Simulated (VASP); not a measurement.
# NiRh (R-3m) in VASP: further runs

Runs on NiRh. Level: PBEsol. Tasks: single point.

All numbers are computed with VASP 6.6.1; they aren't measurements. Logs are shortened: lines on timing, memory, paths and dates and some standing lists are left out, and cuts for length are marked.

### 1 The cell of the first run

The structure is trigonal, space group R-3m (No. 166). The conventional cell has a = 2.628 Å, b = 2.628 Å, c = 12.335 Å, α = 90.00°, β = 90.00°, γ = 120.00°. Ni (site symmetry -3m) has 6 Rh at 2.56 Å and 6 Ni at 2.63 Å within 3.4 Å. Rh (site symmetry -3m) has 6 Ni at 2.56 Å and 6 Rh at 2.63 Å within 3.4 Å.

### 2 Single point, PBEsol, collinear spin, ferromagnetic start

Input file INCAR:

```
SYSTEM = NiRh
PREC = Accurate ; ENCUT = 520
EDIFF = 1E-7 ; ISMEAR = -1
SIGMA = 0.05 ; LREAL = .False.
LASPH = .True. ; NELM = 150
ALGO = Normal ; ISIF = 2
LWAVE = .False. ; LCHARG = .True.
ISPIN = 2 ; MAGMOM = 0.275 0.115
LORBIT = 11 ; NUPDOWN = 0.39
LMAXMIX = 4 ; GGA = PS
LELF = .True. ; LVHAR = .True.
NBANDS = 24
```

Input file KPOINTS:

```
regular mesh
0
Gamma
  15 15 15
  0 0 0
```

Input file POSCAR:

```
NiRh
1.0
    1.3141283400      0.7587123509      4.1117064147
   -1.3141283400      0.7587123509      4.1117064147
    0.0000000000     -1.5174247017      4.1117064147
Ni Rh
1 1
Direct
    0.0000000000      0.0000000000      0.0000000000
    0.5000000000      0.5000000000      0.5000000000
```

Potentials or basis: VASP PAW PBE potentials, release 64 (Ni, Rh_pv).

Command:

```console
cat potpaw_PBE.64/Ni/POTCAR potpaw_PBE.64/Rh_pv/POTCAR > POTCAR
mpirun -np 1 vasp_std > vasp.out
```

OUTCAR:

```text
SYSTEM = NiRh
   PREC = Accurate
   ENCUT = 520
   EDIFF = 1E-7
   ISMEAR = -1
   LREAL = .False.
   LASPH = .True.
   NELM = 150
   ISIF = 2
   ISPIN = 2
   LORBIT = 11
   NUPDOWN = 0.39
   GGA = PS

 ion  position               nearest neighbor table
   1  0.000  0.000  0.000-   2 2.56   2 2.56   2 2.56   2 2.56   2 2.56   2 2.56
   2  0.500  0.500  0.500-   1 2.56   1 2.56   1 2.56   1 2.56   1 2.56   1 2.56

  LATTYP: Found a trigonal (rhomboedric) cell.
 ALAT       =     4.3827739351
 COS(alpha) =     0.8201926594

  Lattice vectors:

 A1 = (   1.3141283400,   0.7587123509,   4.1117064147)
 A2 = (  -1.3141283400,   0.7587123509,   4.1117064147)
 A3 = (   0.0000000000,  -1.5174247017,   4.1117064147)

Analysis of symmetry for initial positions (statically):
=====================================================================
 Subroutine PRICEL returns:
 Original cell was already a primitive cell.

 Routine SETGRP: Setting up the symmetry group for a
 trigonal (rhombohedral) supercell.

 Subroutine GETGRP returns: Found 12 space group operations
 (whereof 12 operations were pure point group operations)
 out of a pool of 12 trial point group operations.

The static configuration has the point symmetry D_3d.

Analysis of symmetry for dynamics (positions and initial velocities):
=====================================================================
 Subroutine PRICEL returns:
 Original cell was already a primitive cell.

 Routine SETGRP: Setting up the symmetry group for a
 trigonal (rhombohedral) supercell.

 Subroutine GETGRP returns: Found 12 space group operations
 (whereof 12 operations were pure point group operations)
 out of a pool of 12 trial point group operations.

The dynamic configuration has the point symmetry D_3d.

Analysis of structural, dynamic, and magnetic symmetry:
=====================================================================
 Subroutine PRICEL returns:
 Original cell was already a primitive cell.

 Routine SETGRP: Setting up the symmetry group for a
 trigonal (rhombohedral) supercell.

 Subroutine GETGRP returns: Found 12 space group operations
 (whereof 12 operations were pure point group operations)
 out of a pool of 12 trial point group operations.

The overall configuration has the point symmetry D_3d.

 Subroutine INISYM returns: Found 12 space group operations
 (whereof 12 operations are pure point group operations),
 and found     1 'primitive' translations

----------------------------------------------------------------------------------------

                                     Primitive cell

  volume of cell :      24.5973

  direct lattice vectors                    reciprocal lattice vectors
     1.314128340  0.758712351  4.111706415     0.380480342  0.219670428  0.081069342
    -1.314128340  0.758712351  4.111706415    -0.380480342  0.219670428  0.081069342
     0.000000000 -1.517424702  4.111706415     0.000000000 -0.439340856  0.081069342

  length of vectors
     4.382773935  4.382773935  4.382773935     0.446757905  0.446757905  0.446757905

  position of ions in fractional coordinates (direct lattice)
     0.000000000  0.000000000  0.000000000
     0.500000000  0.500000000  0.500000000

  ion indices of the primitive-cell ions
   primitive index   ion index
                 1           1
                 2           2

----------------------------------------------------------------------------------------

 KPOINTS: regular mesh

Automatic generation of k-mesh.
 Grid dimensions read from file:
 generate k-points for:   15   15   15

 Generating k-lattice:

  Cartesian coordinates                     Fractional coordinates (reciprocal lattice)
     0.025365356  0.014644695  0.005404623     0.066666667  0.000000000 -0.000000000
    -0.025365356  0.014644695  0.005404623     0.000000000  0.066666667 -0.000000000
     0.000000000 -0.029289390  0.005404623     0.000000000  0.000000000  0.066666667

  Length of vectors
     0.029783860  0.029783860  0.029783860

  Shift w.r.t. Gamma in fractional coordinates (k-lattice)
     0.000000000  0.000000000  0.000000000

 Subroutine IBZKPT returns following result:
 ===========================================

 Found    344 irreducible k-points:

 Following reciprocal coordinates:
            Coordinates               Weight
  0.000000  0.000000  0.000000      1.000000
  0.066667 -0.000000  0.000000      6.000000
  0.133333  0.000000  0.000000      6.000000
  0.200000  0.000000  0.000000      6.000000
  0.266667  0.000000  0.000000      6.000000
  0.333333  0.000000  0.000000      6.000000
[... 16 lines left out ...]
  0.133333  0.133333  0.000000      6.000000
  0.200000  0.133333 -0.000000     12.000000
 [... further k-points ...]
   k-points           NKPTS =    344   k-points in BZ     NKDIM =    344   number of bands    NBANDS=     24
   number of dos      NEDOS =    301   number of ions     NIONS =      2
   total plane-waves  NPLWV =  46656
   dimension x,y,z NGX =    36 NGY =   36 NGZ =   36
   dimension x,y,z NGXF=    72 NGYF=   72 NGZF=   72
   ions per type =               1   1
   NGX,Y,Z   is equivalent  to a cutoff of  13.66, 13.66, 13.66 a.u.
   NGXF,Y,Z  is equivalent  to a cutoff of  27.31, 27.31, 27.31 a.u.
 SYSTEM =  NiRh
   PREC   = accura    normal or accurate (medium, high low for compatibility)
   ISTART =      0    job   : 0-new  1-cont  2-samecut
   ICHARG =      2    charge: 1-file 2-atom 10-const
   ISPIN  =      2    spin polarized calculation?
   LNONCOLLINEAR =      F non collinear calculations
   LSORBIT =      F    spin-orbit coupling
   LASPH  =      T    aspherical Exc in radial PAW
   ENCUT  =  520.0 eV  38.22 Ry    6.18 a.u.   8.15  8.15  8.15*2*pi/ulx,y,z
   NELM   =    150;   NELMIN=  2; NELMDL= -5     # of ELM steps
   EDIFF  = 0.1E-06   stopping-criterion for ELM
   LREAL  =      F    real-space projection
   EDIFFG = 0.1E-05   stopping-criterion for IOM
   NSW    =      0    number of steps for IOM
   IBRION =     -1    ionic relax: 0-MD 1-quasi-New 2-CG
   NFREE  =      0    steps in history (QN), initial steepest desc. (CG)
   ISIF   =      2    stress and relaxation
   ISYM   =      2    0-nonsym 1-usesym 2-fastsym
   POTIM  = 0.5000    time-step for ionic-motion
   TEBEG  =    0.0;   TEEND  =   0.0 temperature during run
   PSTRESS=    0.0 pullay stress
   NELECT =      25.0000    total number of electrons
   NUPDOWN=       0.3900    fix difference up-down
   EMIN   =  10.00;   EMAX   =-10.00  energy-range for DOS
   EFERMI =   0.00;   METHOD = LEGACY
   ISMEAR =    -1;   SIGMA  =   0.05  broadening in eV -4-tet -1-fermi 0-gaus
   EFERMI_NEDOS =   21; number of points for ismear=-14 and -15
   IALGO  =     38    algorithm
   IMIX   =      4    mixing-type and parameters
     AMIX     =   0.40;   BMIX     =  1.00
     AMIX_MAG =   1.60;   BMIX_MAG =  1.00
  volume/ion in A,a.u.               =      12.30        83.00
  Fermi-wavevector in a.u.,A,eV,Ry     =   1.645983  3.110457 36.861731  2.709261
  Thomas-Fermi vector in A             =   2.735688
   LORBIT       =     11    0 simple, 1 ext, 2 COOP (PROOUT), +10 PAW based schemes
   GGA     = PS    functional components
   LHFCALC =     F    Hartree Fock is set to
   AEXX    =    0.0000 exact exchange contribution
   IVDW    =     0    specifies the selected vdW correction
   LEPSILON=     F    determine dielectric tensor
   LRPA    =     F    only Hartree local field effects (RPA)
 spin polarized calculation
  energy-cutoff  :      520.00
  volume of cell :       24.60
 maximum number of plane-waves:       675
 NGX is ok and might be reduce to    36
   NGX = 17   NGY = 17   NGZ = 17

 number of electron      25.0000005 magnetization       0.3900000

 Free energy of the ion-electron system (eV)
  ---------------------------------------------------
  ext. energy  EPLUGINS =         0.00000000
  ---------------------------------------------------
  free energy    TOTEN  =       -14.14350618 eV

  energy without entropy =      -14.11020351  energy(sigma->0) =      -14.12685485

 E-fermi :  10.5631     XC(G=0): -13.8651

 val. band max:       10.5613633419   @ k =   0.4667   0.4667   0.3333
 cond. band min:      10.5591469062   @ k =   0.3333   0.3333   0.2667
 fundamental gap:     -0.0022164357
 Fermi energy:        10.5555257516

 spin component 1

 k-point     1 :       0.0000    0.0000    0.0000
  band No.  band energies     occupation
      1     -36.0454      1.00000
      2     -35.7366      1.00000
      3     -35.7366      1.00000
      4       2.1248      1.00000
      5       4.8918      1.00000
      6       7.4681      1.00000
[... 16 lines left out ...]
     23      35.3848      0.00000
     24      36.7509      0.00000
[... 598 lines left out ...]
      2     -35.9331      1.00000
      3     -35.7878      1.00000
      4       3.2476      1.00000
      5       5.6197      1.00000
      6       6.9961      1.00000
[... 16 lines left out ...]
     23      34.3367      0.00000
     24      35.9604      0.00000

 [... further k-points ...]

 spin component 2

 k-point     1 :       0.0000    0.0000    0.0000
  band No.  band energies     occupation
      1     -35.9340      1.00000
      2     -35.6452      1.00000
      3     -35.6452      1.00000
      4       2.1346      1.00000
      5       4.9656      1.00000
      6       7.5627      1.00000
[... 16 lines left out ...]
     23      35.3977      0.00000
     24      36.7403      0.00000
[... 598 lines left out ...]
      2     -35.8423      1.00000
      3     -35.6965      1.00000
      4       3.2593      1.00000
      5       5.6993      1.00000
      6       7.0785      1.00000
[... 16 lines left out ...]
     23      34.3616      0.00000
     24      35.9787      0.00000

 [... further k-points ...]
[... 5 lines left out ...]
  --------------------------------------------------------------------------------------
  -------------------------------------------------------------------------------------
  Total       -0.6246832     -0.6246832     -0.3205925      0.0000000     -0.0000000      0.0000000
  in kB      -40.6894774    -40.6894774    -20.8821697      0.0000000     -0.0000000      0.0000000
  external PRESSURE =     -34.0870415 kB  Pullay stress =       0.0000000 kB

 VOLUME and BASIS-vectors are now :
 -----------------------------------------------------------------------------
  energy-cutoff  :      520.00
  volume of cell :       24.60
      direct lattice vectors                 reciprocal lattice vectors
     1.314128340  0.758712351  4.111706415     0.380480342  0.219670428  0.081069342
    -1.314128340  0.758712351  4.111706415    -0.380480342  0.219670428  0.081069342
     0.000000000 -1.517424702  4.111706415     0.000000000 -0.439340856  0.081069342

 POSITION                                       TOTAL-FORCE (eV/Angst)
 -----------------------------------------------------------------------------------
      0.00000      0.00000      0.00000         0.000000     -0.000000      0.000000
      0.00000      0.00000      6.16756        -0.000000      0.000000     -0.000000
 -----------------------------------------------------------------------------------
    total drift:                                0.000000     -0.000000      0.000000

  FREE ENERGIE OF THE ION-ELECTRON SYSTEM (eV)
  ---------------------------------------------------
  free  energy   TOTEN  =       -14.1435061801 eV

  energy  without entropy=      -14.1102035103  energy(sigma->0) =      -14.12685485

 total charge

# of ion       s       p       d       tot
------------------------------------------
    1        0.476   0.482   8.309   9.267
    2        0.434   6.321   7.101  13.857
--------------------------------------------------
tot          0.910   6.804  15.410  23.124

 magnetization (x)

# of ion       s       p       d       tot
------------------------------------------
    1       -0.001  -0.005   0.283   0.278
    2       -0.001  -0.003   0.122   0.118
--------------------------------------------------
tot         -0.002  -0.007   0.405   0.395
```

Run time: 31 min. Hardware: 1 thread of Intel Xeon 8259CL, shared host; peak memory 0.49 GiB.

Results:

| Property | Result |
| --- | --- |
| Free energy | -14.1435 eV |
| Pressure | -3.4 GPa |
| Net moment | 0.39 μB per cell |
| Site moments | Ni +0.28; Rh +0.12 μB |
| Valence electrons inside the program's atomic spheres | Ni 9.27; Rh 13.86 |

Caveat: the cell stands under tension; the PAW data sets were made with another functional, which shifts forces and pressure a little; the total moment is fixed, so each spin has its own Fermi level.

### 3 Single point, PBEsol, collinear spin, ferromagnetic start

Input file INCAR:

```
ALGO = Normal
EDIFF = 1E-6
ENCUT = 520
GGA = PS
ISIF = 2
ISMEAR = -1
ISPIN = 2
LASPH = True
LCHARG = False
LMAXMIX = 4
LORBIT = 11
LREAL = False
LWAVE = False
MAGMOM = 0.789 0.331
NBANDS = 24
NELM = 150
NUPDOWN = 1.12
PREC = Accurate
SIGMA = 0.05
```

Input file KPOINTS:

```
k-points
0
Gamma
  15 15 15
```

POSCAR is that of step 2.

Potentials or basis: VASP PAW PBE potentials, release 64 (Ni, Rh_pv).

Command:

```console
cat potpaw_PBE.64/Ni/POTCAR potpaw_PBE.64/Rh_pv/POTCAR > POTCAR
mpirun -np 1 vasp_std > vasp.out
```

OUTCAR:

```text
EDIFF = 1E-6
   ENCUT = 520
   GGA = PS
   ISIF = 2
   ISMEAR = -1
   ISPIN = 2
   LASPH = True
   LORBIT = 11
   LREAL = False
   NELM = 150
   NUPDOWN = 1.12
   PREC = Accurate

 ion  position               nearest neighbor table
   1  0.000  0.000  0.000-   2 2.56   2 2.56   2 2.56   2 2.56   2 2.56   2 2.56
   2  0.500  0.500  0.500-   1 2.56   1 2.56   1 2.56   1 2.56   1 2.56   1 2.56

  LATTYP: Found a trigonal (rhomboedric) cell.
 ALAT       =     4.3827739351
 COS(alpha) =     0.8201926594

  Lattice vectors:

 A1 = (   1.3141283400,   0.7587123509,   4.1117064147)
[... 1511 lines left out ...]

 VOLUME and BASIS-vectors are now :
 -----------------------------------------------------------------------------
  energy-cutoff  :      520.00
  volume of cell :       24.60
      direct lattice vectors                 reciprocal lattice vectors
     1.314128340  0.758712351  4.111706415     0.380480342  0.219670428  0.081069342
    -1.314128340  0.758712351  4.111706415    -0.380480342  0.219670428  0.081069342
     0.000000000 -1.517424702  4.111706415     0.000000000 -0.439340856  0.081069342

 POSITION                                       TOTAL-FORCE (eV/Angst)
 -----------------------------------------------------------------------------------
      0.00000      0.00000      0.00000        -0.000000      0.000000      0.000000
      0.00000      0.00000      6.16756         0.000000     -0.000000     -0.000000
 -----------------------------------------------------------------------------------
    total drift:                                0.000000     -0.000000      0.000000

  FREE ENERGIE OF THE ION-ELECTRON SYSTEM (eV)
  ---------------------------------------------------
  free  energy   TOTEN  =       -14.1445395496 eV

  energy  without entropy=      -14.1150093878  energy(sigma->0) =      -14.12977447

 total charge

# of ion       s       p       d       tot
------------------------------------------
    1        0.479   0.487   8.292   9.257
    2        0.434   6.321   7.109  13.865
--------------------------------------------------
tot          0.913   6.808  15.401  23.122

 magnetization (x)

# of ion       s       p       d       tot
------------------------------------------
    1       -0.003  -0.011   0.717   0.703
    2       -0.001  -0.005   0.432   0.426
--------------------------------------------------
tot         -0.004  -0.015   1.149   1.129
```

Run time: 23 min. Hardware: 1 thread of Intel Xeon 8259CL, shared host; peak memory 0.49 GiB.

What came out:

- Free energy: -14.1445 eV
- Pressure: -1.8 GPa
- Net moment: 1.12 μB per cell
- Site moments: Ni +0.70; Rh +0.43 μB
- Valence electrons inside the program's atomic spheres: Ni 9.26; Rh 13.87

Caveat: the PAW data sets were made with another functional, which shifts forces and pressure a little; the total moment is fixed, so each spin has its own Fermi level.

(Continued in part 2 of 2.)
